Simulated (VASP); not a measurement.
# TiRe (Cmmm) in VASP: single point with PBEsol

Aim: the single point of TiRe with PBEsol.

All numbers are computed with VASP 6.6.1; they aren't measurements. Logs are shortened: lines on timing, memory, paths and dates and some standing lists are left out, and cuts for length are marked.

## (1) The cell of the first run

Symmetry: Cmmm, No. 65, orthorhombic system. Conventional cell: a = 4.327 Å, b = 4.492 Å, c = 3.118 Å, α = 90.00°, β = 90.00°, γ = 90.00°. Within 3.5 Å of Ti (site symmetry mmm) lie 8 Re at 2.67 to 2.73 Å and 6 Ti at 3.12 Å. Within 3.5 Å of Re (site symmetry mmm) lie 8 Ti at 2.67 to 2.73 Å and 6 Re at 3.12 Å.

## (2) Single point, PBEsol (strain +0.0375 x Voigt [0, 0, 0, 0, 1, 0])

Contents of INCAR:

```
  PREC = Accurate
  ENCUT = 520
  EDIFF = 1E-6
  ISMEAR = 0
  SIGMA = 0.15
  LREAL = False
  LASPH = True
  NELM = 100
  ALGO = Normal
  ISIF = 2
  LWAVE = False
  LCHARG = False
  GGA = PS
  NBANDS = 16
```

Contents of KPOINTS:

```
regular mesh
0
Gamma
  16 16 16
```

Contents of POSCAR:

```
TiRe
1.0
    3.1180000000      0.0000000000      0.0584625000
    0.0000000000      3.1180000000      0.0000000000
    0.0584625000      0.0000000000      3.1180000000
Ti Re
1 1
Direct
    0.5000000000      0.5000000000      0.5000000000
    0.0000000000      0.0000000000      0.0000000000
```

Potentials or basis: VASP PAW PBE potentials, release 64 (Ti_sv, Re).

The run is started by

```
> cat potpaw_PBE.64/Ti_sv/POTCAR potpaw_PBE.64/Re/POTCAR > POTCAR
> mpirun -np 1 vasp_std > vasp.out
```

OUTCAR:

```text
PREC = Accurate
   ENCUT = 520
   EDIFF = 1E-6
   ISMEAR = 0
   LREAL = False
   LASPH = True
   NELM = 100
   ISIF = 2
   GGA = PS

 ion  position               nearest neighbor table
   1  0.500  0.500  0.500-   2 2.67   2 2.67   2 2.67   2 2.67   2 2.73   2 2.73   2 2.73   2 2.73

   2  0.000  0.000  0.000-   1 2.67   1 2.67   1 2.67   1 2.67   1 2.73   1 2.73   1 2.73   1 2.73

  LATTYP: Found a base centered orthorhombic cell.
 ALAT       =     4.3268394271
 B/A-ratio  =     1.0382165605
 C/A-ratio  =     0.7206183757

  Lattice vectors:

 A1 = (  -3.1180000000,   0.0000000000,  -0.0584625000)
 A2 = (   0.0584625000,   0.0000000000,   3.1180000000)
 A3 = (   0.0000000000,   3.1180000000,   0.0000000000)

Analysis of symmetry for initial positions (statically):
=====================================================================
 Subroutine PRICEL returns:
 Original cell was already a primitive cell.

 Routine SETGRP: Setting up the symmetry group for a
 base centered orthorhombic supercell.

 Subroutine GETGRP returns: Found  8 space group operations
 (whereof  8 operations were pure point group operations)
 out of a pool of  8 trial point group operations.

The static configuration has the point symmetry D_2h.

Analysis of symmetry for dynamics (positions and initial velocities):
=====================================================================
 Subroutine PRICEL returns:
 Original cell was already a primitive cell.

 Routine SETGRP: Setting up the symmetry group for a
 base centered orthorhombic supercell.

 Subroutine GETGRP returns: Found  8 space group operations
 (whereof  8 operations were pure point group operations)
 out of a pool of  8 trial point group operations.

The dynamic configuration has the point symmetry D_2h.

 Subroutine INISYM returns: Found  8 space group operations
 (whereof  8 operations are pure point group operations),
 and found     1 'primitive' translations

----------------------------------------------------------------------------------------

                                     Primitive cell

  volume of cell :      30.3023

  direct lattice vectors                    reciprocal lattice vectors
     3.118000000  0.000000000  0.058462500     0.320831201  0.000000000 -0.006015585
     0.000000000  3.118000000  0.000000000     0.000000000  0.320718409  0.000000000
     0.058462500  0.000000000  3.118000000    -0.006015585  0.000000000  0.320831201

  length of vectors
     3.118548038  3.118000000  3.118548038     0.320887593  0.320718409  0.320887593

  position of ions in fractional coordinates (direct lattice)
     0.500000000  0.500000000  0.500000000
     0.000000000  0.000000000  0.000000000

  ion indices of the primitive-cell ions
   primitive index   ion index
                 1           1
                 2           2

----------------------------------------------------------------------------------------

 KPOINTS: regular mesh

Automatic generation of k-mesh.
 Grid dimensions read from file:
 generate k-points for:   16   16   16

 Generating k-lattice:

  Cartesian coordinates                     Fractional coordinates (reciprocal lattice)
     0.020051950  0.000000000 -0.000375974     0.062500000  0.000000000  0.000000000
     0.000000000  0.020044901  0.000000000     0.000000000  0.062500000  0.000000000
    -0.000375974  0.000000000  0.020051950     0.000000000  0.000000000  0.062500000

  Length of vectors
     0.020055475  0.020044901  0.020055475

  Shift w.r.t. Gamma in fractional coordinates (k-lattice)
     0.000000000  0.000000000  0.000000000

 Subroutine IBZKPT returns following result:
 ===========================================

 Found    657 irreducible k-points:

 Following reciprocal coordinates:
            Coordinates               Weight
  0.000000  0.000000  0.000000      1.000000
  0.062500  0.000000  0.000000      4.000000
  0.125000  0.000000  0.000000      4.000000
  0.187500  0.000000  0.000000      4.000000
  0.250000  0.000000  0.000000      4.000000
  0.312500  0.000000 -0.000000      4.000000
[... 16 lines left out ...]
  0.250000  0.125000  0.000000      8.000000
  0.312500  0.125000 -0.000000      8.000000
 [... further k-points ...]
   k-points           NKPTS =    657   k-points in BZ     NKDIM =    657   number of bands    NBANDS=     16
   number of dos      NEDOS =    301   number of ions     NIONS =      2
   total plane-waves  NPLWV =  13824
   dimension x,y,z NGX =    24 NGY =   24 NGZ =   24
   dimension x,y,z NGXF=    48 NGYF=   48 NGZF=   48
   ions per type =               1   1
   NGX,Y,Z   is equivalent  to a cutoff of  12.79, 12.80, 12.79 a.u.
   NGXF,Y,Z  is equivalent  to a cutoff of  25.59, 25.59, 25.59 a.u.
 SYSTEM =  unknown system
   PREC   = accura    normal or accurate (medium, high low for compatibility)
   ISTART =      0    job   : 0-new  1-cont  2-samecut
   ICHARG =      2    charge: 1-file 2-atom 10-const
   ISPIN  =      1    spin polarized calculation?
   LNONCOLLINEAR =      F non collinear calculations
   LSORBIT =      F    spin-orbit coupling
   LASPH  =      T    aspherical Exc in radial PAW
   ENCUT  =  520.0 eV  38.22 Ry    6.18 a.u.   5.80  5.80  5.80*2*pi/ulx,y,z
   NELM   =    100;   NELMIN=  2; NELMDL= -5     # of ELM steps
   EDIFF  = 0.1E-05   stopping-criterion for ELM
   LREAL  =      F    real-space projection
   EDIFFG = 0.1E-04   stopping-criterion for IOM
   NSW    =      0    number of steps for IOM
   IBRION =     -1    ionic relax: 0-MD 1-quasi-New 2-CG
   NFREE  =      0    steps in history (QN), initial steepest desc. (CG)
   ISIF   =      2    stress and relaxation
   ISYM   =      2    0-nonsym 1-usesym 2-fastsym
   POTIM  = 0.5000    time-step for ionic-motion
   TEBEG  =    0.0;   TEEND  =   0.0 temperature during run
   PSTRESS=    0.0 pullay stress
   NELECT =      19.0000    total number of electrons
   NUPDOWN=      -1.0000    fix difference up-down
   EMIN   =  10.00;   EMAX   =-10.00  energy-range for DOS
   EFERMI =   0.00;   METHOD = LEGACY
   ISMEAR =     0;   SIGMA  =   0.15  broadening in eV -4-tet -1-fermi 0-gaus
   EFERMI_NEDOS =   21; number of points for ismear=-14 and -15
   IALGO  =     38    algorithm
   IMIX   =      4    mixing-type and parameters
     AMIX     =   0.40;   BMIX     =  1.00
     AMIX_MAG =   1.60;   BMIX_MAG =  1.00
  volume/ion in A,a.u.               =      15.15       102.25
  Fermi-wavevector in a.u.,A,eV,Ry     =   1.401202  2.647888 26.713240  1.963368
  Thomas-Fermi vector in A             =   2.524087
   LORBIT       =      0    0 simple, 1 ext, 2 COOP (PROOUT), +10 PAW based schemes
   GGA     = PS    functional components
   LHFCALC =     F    Hartree Fock is set to
   AEXX    =    0.0000 exact exchange contribution
   IVDW    =     0    specifies the selected vdW correction
   LEPSILON=     F    determine dielectric tensor
   LRPA    =     F    only Hartree local field effects (RPA)
 non-spin polarized calculation
 Gauss-broadening in eV      SIGMA  =   0.15
  energy-cutoff  :      520.00
  volume of cell :       30.30
 maximum number of plane-waves:       836
   NGX = 11   NGY = 11   NGZ = 11

 number of electron      19.0000000 magnetization

 Free energy of the ion-electron system (eV)
  ---------------------------------------------------
  ext. energy  EPLUGINS =         0.00000000
  ---------------------------------------------------
  free energy    TOTEN  =       -22.49330974 eV

  energy without entropy =      -22.47597011  energy(sigma->0) =      -22.48463992

 E-fermi :   7.9976     XC(G=0): -13.0054

 val. band max:        7.9941263575   @ k =   0.3750   0.5000   0.2500
 cond. band min:       7.9979657820   @ k =   0.1250   0.5000   0.0625
 fundamental gap:      0.0038394245
 Fermi energy:         7.9976100713

 k-point     1 :       0.0000    0.0000    0.0000
  band No.  band energies     occupation
      1     -47.8529      2.00000
      2     -24.1244      2.00000
      3     -24.1237      2.00000
      4     -24.1216      2.00000
      5       0.3506      2.00000
      6       3.8375      2.00000
[... 8 lines left out ...]
     15      13.0505      0.00000
     16      17.3403      0.00000

 k-point     2 :       0.0625    0.0000    0.0000
  band No.  band energies     occupation
      1     -47.8520      2.00000
      2     -24.1315      2.00000
      3     -24.1243      2.00000
      4     -24.1224      2.00000
      5       0.4355      2.00000
      6       3.8825      2.00000
[... 8 lines left out ...]
     15      12.9092      0.00000
     16      17.1810      0.00000

 k-point     3 :       0.1250    0.0000    0.0000
  band No.  band energies     occupation
      1     -47.8495      2.00000
      2     -24.1563      2.00000
      3     -24.1239      2.00000
      4     -24.1222      2.00000
      5       0.6849      2.00000
      6       4.0097      2.00000
[... 8 lines left out ...]
     15      12.6373      0.00000
     16      16.4423      0.00000

 k-point     4 :       0.1875    0.0000    0.0000
  band No.  band energies     occupation
      1     -47.8456      2.00000
      2     -24.1933      2.00000
      3     -24.1234      2.00000
      4     -24.1216      2.00000
      5       1.0823      2.00000
      6       4.2157      2.00000
[... 8 lines left out ...]
     15      12.3338      0.00000
     16      15.4491      0.00000
[... 324 lines left out ...]
 k-point    22 :       0.1875    0.1250    0.0000
  band No.  band energies     occupation
      1     -47.8426      2.00000
      2     -24.1921      2.00000
      3     -24.1531      2.00000
      4     -24.1202      2.00000
      5       1.3824      2.00000
      6       4.3891      2.00000
[... 8 lines left out ...]
     15      12.7970      0.00000
     16      16.2477      0.00000

 k-point    23 :       0.2500    0.1250    0.0000
  band No.  band energies     occupation
      1     -47.8383      2.00000
      2     -24.2332      2.00000
      3     -24.1517      2.00000
      4     -24.1190      2.00000
      5       1.8693      2.00000
      6       4.6264      2.00000
[... 8 lines left out ...]
     15      12.5957      0.00000
     16      15.1497      0.00000

 k-point    24 :       0.3125    0.1250   -0.0000
  band No.  band energies     occupation
      1     -47.8341      2.00000
      2     -24.2745      2.00000
      3     -24.1500      2.00000
      4     -24.1178      2.00000
      5       2.4199      2.00000
      6       4.8891      2.00000
[... 8 lines left out ...]
     15      12.2884      0.00000
     16      14.0887      0.00000

 [... further k-points ...]

------------------------ aborting loop because EDIFF is reached ----------------------------------------

  FORCE on cell =-STRESS in cart. coord.  units (eV):
  Direction    XX          YY          ZZ          XY          YZ          ZX
  --------------------------------------------------------------------------------------
  -------------------------------------------------------------------------------------
  Total       -1.4149038     -1.4534986     -1.4149038      0.0000000      0.0000000     -0.4815413
  in kB      -74.8103794    -76.8510086    -74.8103794      0.0000000      0.0000000    -25.4605945
  external PRESSURE =     -75.4905891 kB  Pullay stress =       0.0000000 kB

 VOLUME and BASIS-vectors are now :
 -----------------------------------------------------------------------------
  energy-cutoff  :      520.00
  volume of cell :       30.30
      direct lattice vectors                 reciprocal lattice vectors
     3.118000000  0.000000000  0.058462500     0.320831201  0.000000000 -0.006015585
     0.000000000  3.118000000  0.000000000     0.000000000  0.320718409  0.000000000
     0.058462500  0.000000000  3.118000000    -0.006015585  0.000000000  0.320831201

 POSITION                                       TOTAL-FORCE (eV/Angst)
 -----------------------------------------------------------------------------------
      1.58823      1.55900      1.58823        -0.000000      0.000000      0.000000
      0.00000      0.00000      0.00000         0.000000      0.000000      0.000000
 -----------------------------------------------------------------------------------
    total drift:                                0.000000      0.000000     -0.000000

  FREE ENERGIE OF THE ION-ELECTRON SYSTEM (eV)
  ---------------------------------------------------
  free  energy   TOTEN  =       -22.4933097437 eV

  energy  without entropy=      -22.4759701061  energy(sigma->0) =      -22.48463992
```

Run time: 87 s. Hardware: 1 thread of Intel Xeon 6975P-C (Granite Rapids), shared host; peak memory 0.43 GiB.

What came out:

```
Free energy            : -22.4933 eV
Pressure               : -7.5 GPa
Band gap on the k mesh : zero (an odd number of electrons rules out a gap without spin polarisation)
```

Stress tensor (GPa, compression positive):
```
-7.48  0.00 -2.55
 0.00 -7.69  0.00
-2.55  0.00 -7.48
```

Levels at points of the mesh, in eV from the Fermi level:
```
           k point  band 8  band 9  band 10  band 11  band 12  band 13
(0.00, 0.00, 0.00)   -0.26   -0.05     0.23     2.91     2.94     4.49
(0.50, 0.00, 0.00)   -0.23   -0.22    -0.07     1.48     1.49     1.50
(0.00, 0.50, 0.00)   -0.24   -0.23    -0.06     1.47     1.49     1.49
(0.50, 0.50, 0.00)   -1.96    1.62     1.62     2.47     2.94     3.11
(0.50, 0.00, 0.50)   -1.89    1.31     1.94     2.43     2.88     3.15
(0.50, 0.50, 0.50)   -0.77   -0.65    -0.52     3.06     3.06     3.76
```

Caveat: the cell differs from its parent crystal (strain +0.0375 x Voigt [0, 0, 0, 0, 1, 0]); the cell stands under tension; the PAW data sets were made with another functional, which shifts forces and pressure a little; spin-orbit coupling is left out, which moves the levels of the heavy elements.
